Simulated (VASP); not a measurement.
# NbAl3 (I4/mmm) in VASP: a series of runs, part 2 of 2

VASP 6.6.1. Earlier steps stand in the parts before.

## Step 3: Single point, PBE

Contents of INCAR:

```
SYSTEM = NbAl3
  PREC = Accurate
  ENCUT = 520
  EDIFF = 1E-6
  ISMEAR = 0
  SIGMA = 0.1
  LREAL = .False.
  LASPH = .True.
  NELM = 80
  ALGO = Fast
  ISIF = 2
  LWAVE = .False.
  LCHARG = .False.
  GGA = PE
  NBANDS = 18
```

Contents of KPOINTS:

```
regular mesh
0
Gamma
  10 10 10
  0 0 0
```

Contents of POSCAR:

```
NbAl3
1.0
   -1.9169829227      1.9169829227      4.2924503537
    1.9169829227     -1.9169829227      4.2924503537
    1.9169829227      1.9169829227     -4.2924503537
Nb Al
1 3
Cartesian
    0.0000000000      0.0000000000      0.0000000000
    1.9169829227      0.0000000000      2.1462251768
    0.0000000000      1.9169829227      2.1462251768
    0.0000000000      0.0000000000      4.2924503537
```

Potentials or basis: VASP PAW PBE potentials, release 64 (Nb_pv, Al).

The run is started by

```sh
> cat potpaw_PBE.64/Nb_pv/POTCAR potpaw_PBE.64/Al/POTCAR > POTCAR
> mpirun -np 1 vasp_std > vasp.out
```

It took 3.3 min on 1 thread of Intel Xeon Platinum 8175M at 2.50GHz (Skylake/Cascade Lake), shared host; peak memory 0.31 GiB.

It converged, with:

* Free energy: -23.0504 eV
* Pressure: 2.4 GPa
* Band gap on the k mesh: none (metal or under the smearing width)

Stress tensor (GPa, compression positive):
```
2.26 0.00 0.00
0.00 2.26 0.00
0.00 0.00 2.53
```

Levels at points of the mesh, in eV from the Fermi level:
| k point | band 6 | band 7 | band 8 | band 9 | band 10 | band 11 | band 12 | band 13 | band 14 | band 15 |
| --- | --- | --- | --- | --- | --- | --- | --- | --- | --- | --- |
| (0.00, 0.00, 0.00) | -2.81 | -2.68 | -2.09 | -2.09 | 0.05 | 1.66 | 1.66 | 1.95 | 2.27 | 4.46 |
| (0.50, 0.00, 0.00) | -4.37 | -3.03 | -2.13 | -1.24 | -0.33 | 1.55 | 1.86 | 2.85 | 2.87 | 4.09 |
| (0.50, 0.50, 0.00) | -5.16 | -3.98 | -2.84 | -2.67 | -2.05 | 1.60 | 1.75 | 2.69 | 2.97 | 3.09 |
| (0.50, 0.50, 0.50) | -3.21 | -1.09 | -1.09 | -0.99 | -0.09 | -0.09 | 0.21 | 3.07 | 5.35 | 5.49 |

## Step 4: Single point, PBE

Contents of run.py:

```python
from ase.calculators.vasp import Vasp
from ase.dft.bandgap import bandgap
from ase.io import read

atoms = read('NbAl3.cif')
calc = Vasp(
    directory='calc',
    xc='pbe',
    pp='PBE',
    setups='materialsproject',
    prec='Accurate',
    encut=520,
    ediff=1e-06,
    ismear=0,
    sigma=0.1,
    lreal=False,
    lasph=True,
    nelm=80,
    algo='Fast',
    isif=2,
    lwave=False,
    lcharg=True,
    lelf=True,
    lvhar=True,
    kpts=[10, 10, 10],
    gamma=True,
    nbands=18,
)
atoms.calc = calc

print('energy (eV):', atoms.get_potential_energy())
print('free energy (eV):', atoms.get_potential_energy(force_consistent=True))
print('forces (eV/A):')
print(atoms.get_forces())
print('stress (eV/A^3, Voigt):', atoms.get_stress())
print('Fermi level (eV):', calc.get_fermi_level())
gap, top, bottom = bandgap(calc)
print('band gap (eV):', gap, 'from (spin, k, band)', top, 'to', bottom)
```

Contents of NbAl3.cif:

```cif
data_NbAl3
_cell_length_a 5.07688655
_cell_length_b 5.07688655
_cell_length_c 5.07688655
_cell_angle_alpha 135.63100485
_cell_angle_beta 135.63100485
_cell_angle_gamma 64.55132626
_space_group_name_H-M_alt 'P1'
_space_group_name_Hall 'P 1'
_space_group_IT_number 1
loop_
_space_group_symop_operation_xyz
'x,y,z'
loop_
_atom_site_label
_atom_site_type_symbol
_atom_site_symmetry_multiplicity
_atom_site_Wyckoff_symbol
_atom_site_fract_x
_atom_site_fract_y
_atom_site_fract_z
_atom_site_occupancy
Nb1 Nb 1 a 0.0000000000 0.0000000000 0.0000000000 1
Al1 Al 1 a 0.2500000000 0.7500000000 0.5000000000 1
Al2 Al 1 a 0.7500000000 0.2500000000 0.5000000000 1
Al3 Al 1 a 0.5000000000 0.5000000000 0.0000000000 1
```

Potentials or basis: VASP PAW PBE potentials, release 64 (Nb_pv, Al).

The run is started by

```sh
> python run.py
```

What it wrote:

```text
energy (eV): -23.04923182
free energy (eV): -23.05036781
forces (eV/A):
[[ 0. -0. -0.]
 [ 0.  0.  0.]
 [-0. -0. -0.]
 [ 0. -0. -0.]]
stress (eV/A^3, Voigt): [-0.01534065 -0.01462185 -0.01414485 -0.         -0.         -0.00075524]
Fermi level (eV): 7.76254654
band gap (eV): 0.0 from (spin, k, band) (None, None, None) to (None, None, None)
```

OUTCAR:

```text
ENCUT = 520.000000
   EDIFF = 1.00e-06
   GGA = PE
   PREC = Accurate
   ISIF = 2
   ISMEAR = 0
   NELM = 80
   LASPH = .TRUE.
   LREAL = .FALSE.

 ion  position               nearest neighbor table
   1  0.000  0.000  0.000-   4 2.71   4 2.71   4 2.71   4 2.71   3 2.88   2 2.88   3 2.88   2 2.88
                             2 2.88   3 2.88   3 2.88   2 2.88
   2  0.250  0.750  0.500-   3 2.71   3 2.71   3 2.71   3 2.71   4 2.88   1 2.88   4 2.88   1 2.88
                             4 2.88   1 2.88   1 2.88   4 2.88
[... 720 lines left out ...]
 -----------------------------------------------------------------------------
  energy-cutoff  :      520.00
  volume of cell :       63.10
      direct lattice vectors                 reciprocal lattice vectors
     5.076886550  0.000000000  0.000000000     0.196971114 -0.093733902  0.184432207
     2.181550220  4.584279189  0.000000000     0.000000000  0.218136802  0.184432207
    -3.629218384 -2.292139594  2.711023246     0.000000000  0.000000000  0.368864414

 POSITION                                       TOTAL-FORCE (eV/Angst)
 -----------------------------------------------------------------------------------
      0.00000      0.00000      0.00000         0.000000     -0.000000     -0.000000
      1.09078      2.29214      1.35551         0.000000      0.000000      0.000000
      2.53844      0.00000      1.35551        -0.000000     -0.000000     -0.000000
      3.62922      2.29214      0.00000         0.000000     -0.000000     -0.000000
 -----------------------------------------------------------------------------------
    total drift:                               -0.000000      0.000000     -0.000000

  FREE ENERGIE OF THE ION-ELECTRON SYSTEM (eV)
  ---------------------------------------------------
  free  energy   TOTEN  =       -23.0503678063 eV

  energy  without entropy=      -23.0480958381  energy(sigma->0) =      -23.04923182
```

INCAR:

```text
ENCUT = 520.000000
SIGMA = 0.100000
EDIFF = 1.00e-06
ALGO = Fast
GGA = PE
PREC = Accurate
ISIF = 2
ISMEAR = 0
NBANDS = 18
NELM = 80
LASPH = .TRUE.
LCHARG = .TRUE.
LELF = .TRUE.
LVHAR = .TRUE.
LWAVE = .FALSE.
LREAL = .FALSE.
```

Run time: 3.8 min. Hardware: 1 thread of Intel Xeon Platinum 8175M at 2.50GHz (Skylake/Cascade Lake), shared host; peak memory 0.31 GiB.

What came out:

- Free energy: -23.0504 eV
- Pressure: 2.4 GPa
- Band gap on the k mesh: none (metal or under the smearing width)

Levels at points of the mesh, in eV from the Fermi level:
```
           k point  band 8  band 9  band 10  band 11  band 12  band 13
(0.00, 0.00, 0.00)   -2.09   -2.09     0.05     1.66     1.66     1.95
(0.50, 0.00, 0.00)   -2.13   -1.24    -0.33     1.55     1.86     2.85
(0.50, 0.50, 0.00)   -2.84   -2.67    -2.05     1.60     1.75     2.69
(0.50, 0.50, 0.50)   -1.09   -0.99    -0.09    -0.09     0.21     3.07
```

## Step 5: Single point, PBE

Contents of INCAR:

```
SYSTEM = NbAl3
PREC = Accurate ; ENCUT = 520
EDIFF = 1E-7 ; ISMEAR = 0
SIGMA = 0.1 ; LREAL = .FALSE.
LASPH = .TRUE. ; NELM = 80
ALGO = Fast ; ISIF = 2
LWAVE = .FALSE. ; LCHARG = .FALSE.
GGA = PE ; NBANDS = 19
```

Contents of KPOINTS:

```
Automatic mesh
0
G
  10 10 10
  0 0 0
```

Contents of POSCAR:

```
NbAl3
1.0
   -1.9169829227      1.9169829227      4.2924503537
    1.9169829227     -1.9169829227      4.2924503537
    1.9169829227      1.9169829227     -4.2924503537
Nb Al
1 3
Direct
    0.0000000000      0.0000000000      0.0000000000
    0.2500000000      0.7500000000      0.5000000000
    0.7500000000      0.2500000000      0.5000000000
    0.5000000000      0.5000000000      0.0000000000
```

Potentials or basis: VASP PAW PBE potentials, release 64 (Nb_sv, Al).

The run is started by

```sh
> cat potpaw_PBE.64/Nb_sv/POTCAR potpaw_PBE.64/Al/POTCAR > POTCAR
> mpirun -np 1 vasp_std > vasp.out
```

Run time: 7.6 min. Hardware: 1 thread of AMD EPYC 7R43 (Zen 3), shared host; peak memory 0.27 GiB.

The run converged. Its results:

* Free energy: -23.1439 eV
* Pressure: 1.8 GPa
* Band gap on the k mesh: none (metal or under the smearing width)

Stress tensor (GPa, compression positive):
```
1.79 0.00 0.00
0.00 1.79 0.00
0.00 0.00 1.96
```

Levels at points of the mesh, in eV from the Fermi level:
| k point | band 8 | band 9 | band 10 | band 11 | band 12 | band 13 | band 14 | band 15 |
| --- | --- | --- | --- | --- | --- | --- | --- | --- |
| (0.00, 0.00, 0.00) | -2.67 | -2.09 | -2.09 | 0.06 | 1.62 | 1.62 | 1.89 | 2.26 |
| (0.50, 0.00, 0.00) | -3.04 | -2.13 | -1.24 | -0.33 | 1.56 | 1.83 | 2.80 | 2.88 |
| (0.50, 0.50, 0.00) | -3.99 | -2.84 | -2.67 | -2.05 | 1.60 | 1.76 | 2.67 | 2.92 |
| (0.50, 0.50, 0.50) | -1.10 | -1.10 | -0.99 | -0.09 | -0.09 | 0.22 | 3.07 | 5.36 |

## Step 6: Single point, PBE

Changes to run.py since step 4:

```diff
@@ -9,3 +9,3 @@
     pp='PBE',
-    setups='materialsproject',
+    setups='recommended',
     prec='Accurate',
@@ -17,4 +17,4 @@
     lasph=True,
-    nelm=80,
-    algo='Fast',
+    nelm=100,
+    algo='Normal',
     isif=2,
@@ -26,3 +26,2 @@
     gamma=True,
-    nbands=18,
 )
```

NbAl3.cif is that of step 4.

Potentials or basis: VASP PAW PBE potentials, release 64 (Nb_sv, Al).

The run is started by

```sh
> python run.py
```

It took 3.1 min on 1 thread of AMD EPYC 7R43 (Zen 3), shared host; peak memory 0.26 GiB.

It converged, with:

```yaml
Free_energy: -23.1439 eV
Pressure: 1.9 GPa
Band_gap_on_the_k_mesh: none (metal or under the smearing width)
```

Stress tensor (GPa, compression positive):
```
1.93 0.08 0.00
0.08 1.86 0.00
0.00 0.00 1.81
```

Levels at points of the mesh, in eV from the Fermi level:
| k point | band 8 | band 9 | band 10 | band 11 | band 12 | band 13 | band 14 | band 15 |
| --- | --- | --- | --- | --- | --- | --- | --- | --- |
| (0.00, 0.00, 0.00) | -2.67 | -2.09 | -2.09 | 0.06 | 1.62 | 1.62 | 1.89 | 2.26 |
| (0.50, 0.00, 0.00) | -3.04 | -2.13 | -1.24 | -0.33 | 1.56 | 1.83 | 2.80 | 2.88 |
| (0.50, 0.50, 0.00) | -3.99 | -2.84 | -2.67 | -2.05 | 1.60 | 1.76 | 2.67 | 2.92 |
| (0.50, 0.50, 0.50) | -1.10 | -1.10 | -0.99 | -0.09 | -0.09 | 0.22 | 3.07 | 5.37 |

## Step 7: Overview

```csv
task,level,potentials or basis,cell,k mesh,cutoff (eV),smearing,ladder,gap on the mesh (eV),pressure (GPa)
relaxation of cell and atoms,PBEsol,"VASP PAW PBE potentials, release 64 (Nb_sv, Al)",relaxed,8 × 8 × 8,600,fermi-dirac 0.05 eV,gaps,none,0.0
single point,PBE,"VASP PAW PBE potentials, release 64 (Nb_pv, Al)",as given,10 × 10 × 10,520,gaussian 0.1 eV,-,none,2.4
single point,PBE,"VASP PAW PBE potentials, release 64 (Nb_sv, Al)",as given,10 × 10 × 10,520,gaussian 0.1 eV,-,none,1.9
```

Alike in all rows: no spin polarisation.

Caveats: the PAW data sets were made with another functional, which shifts forces and pressure a little (some runs).

Total energies depend on the potentials used, so only differences within one code and one set of settings carry meaning.
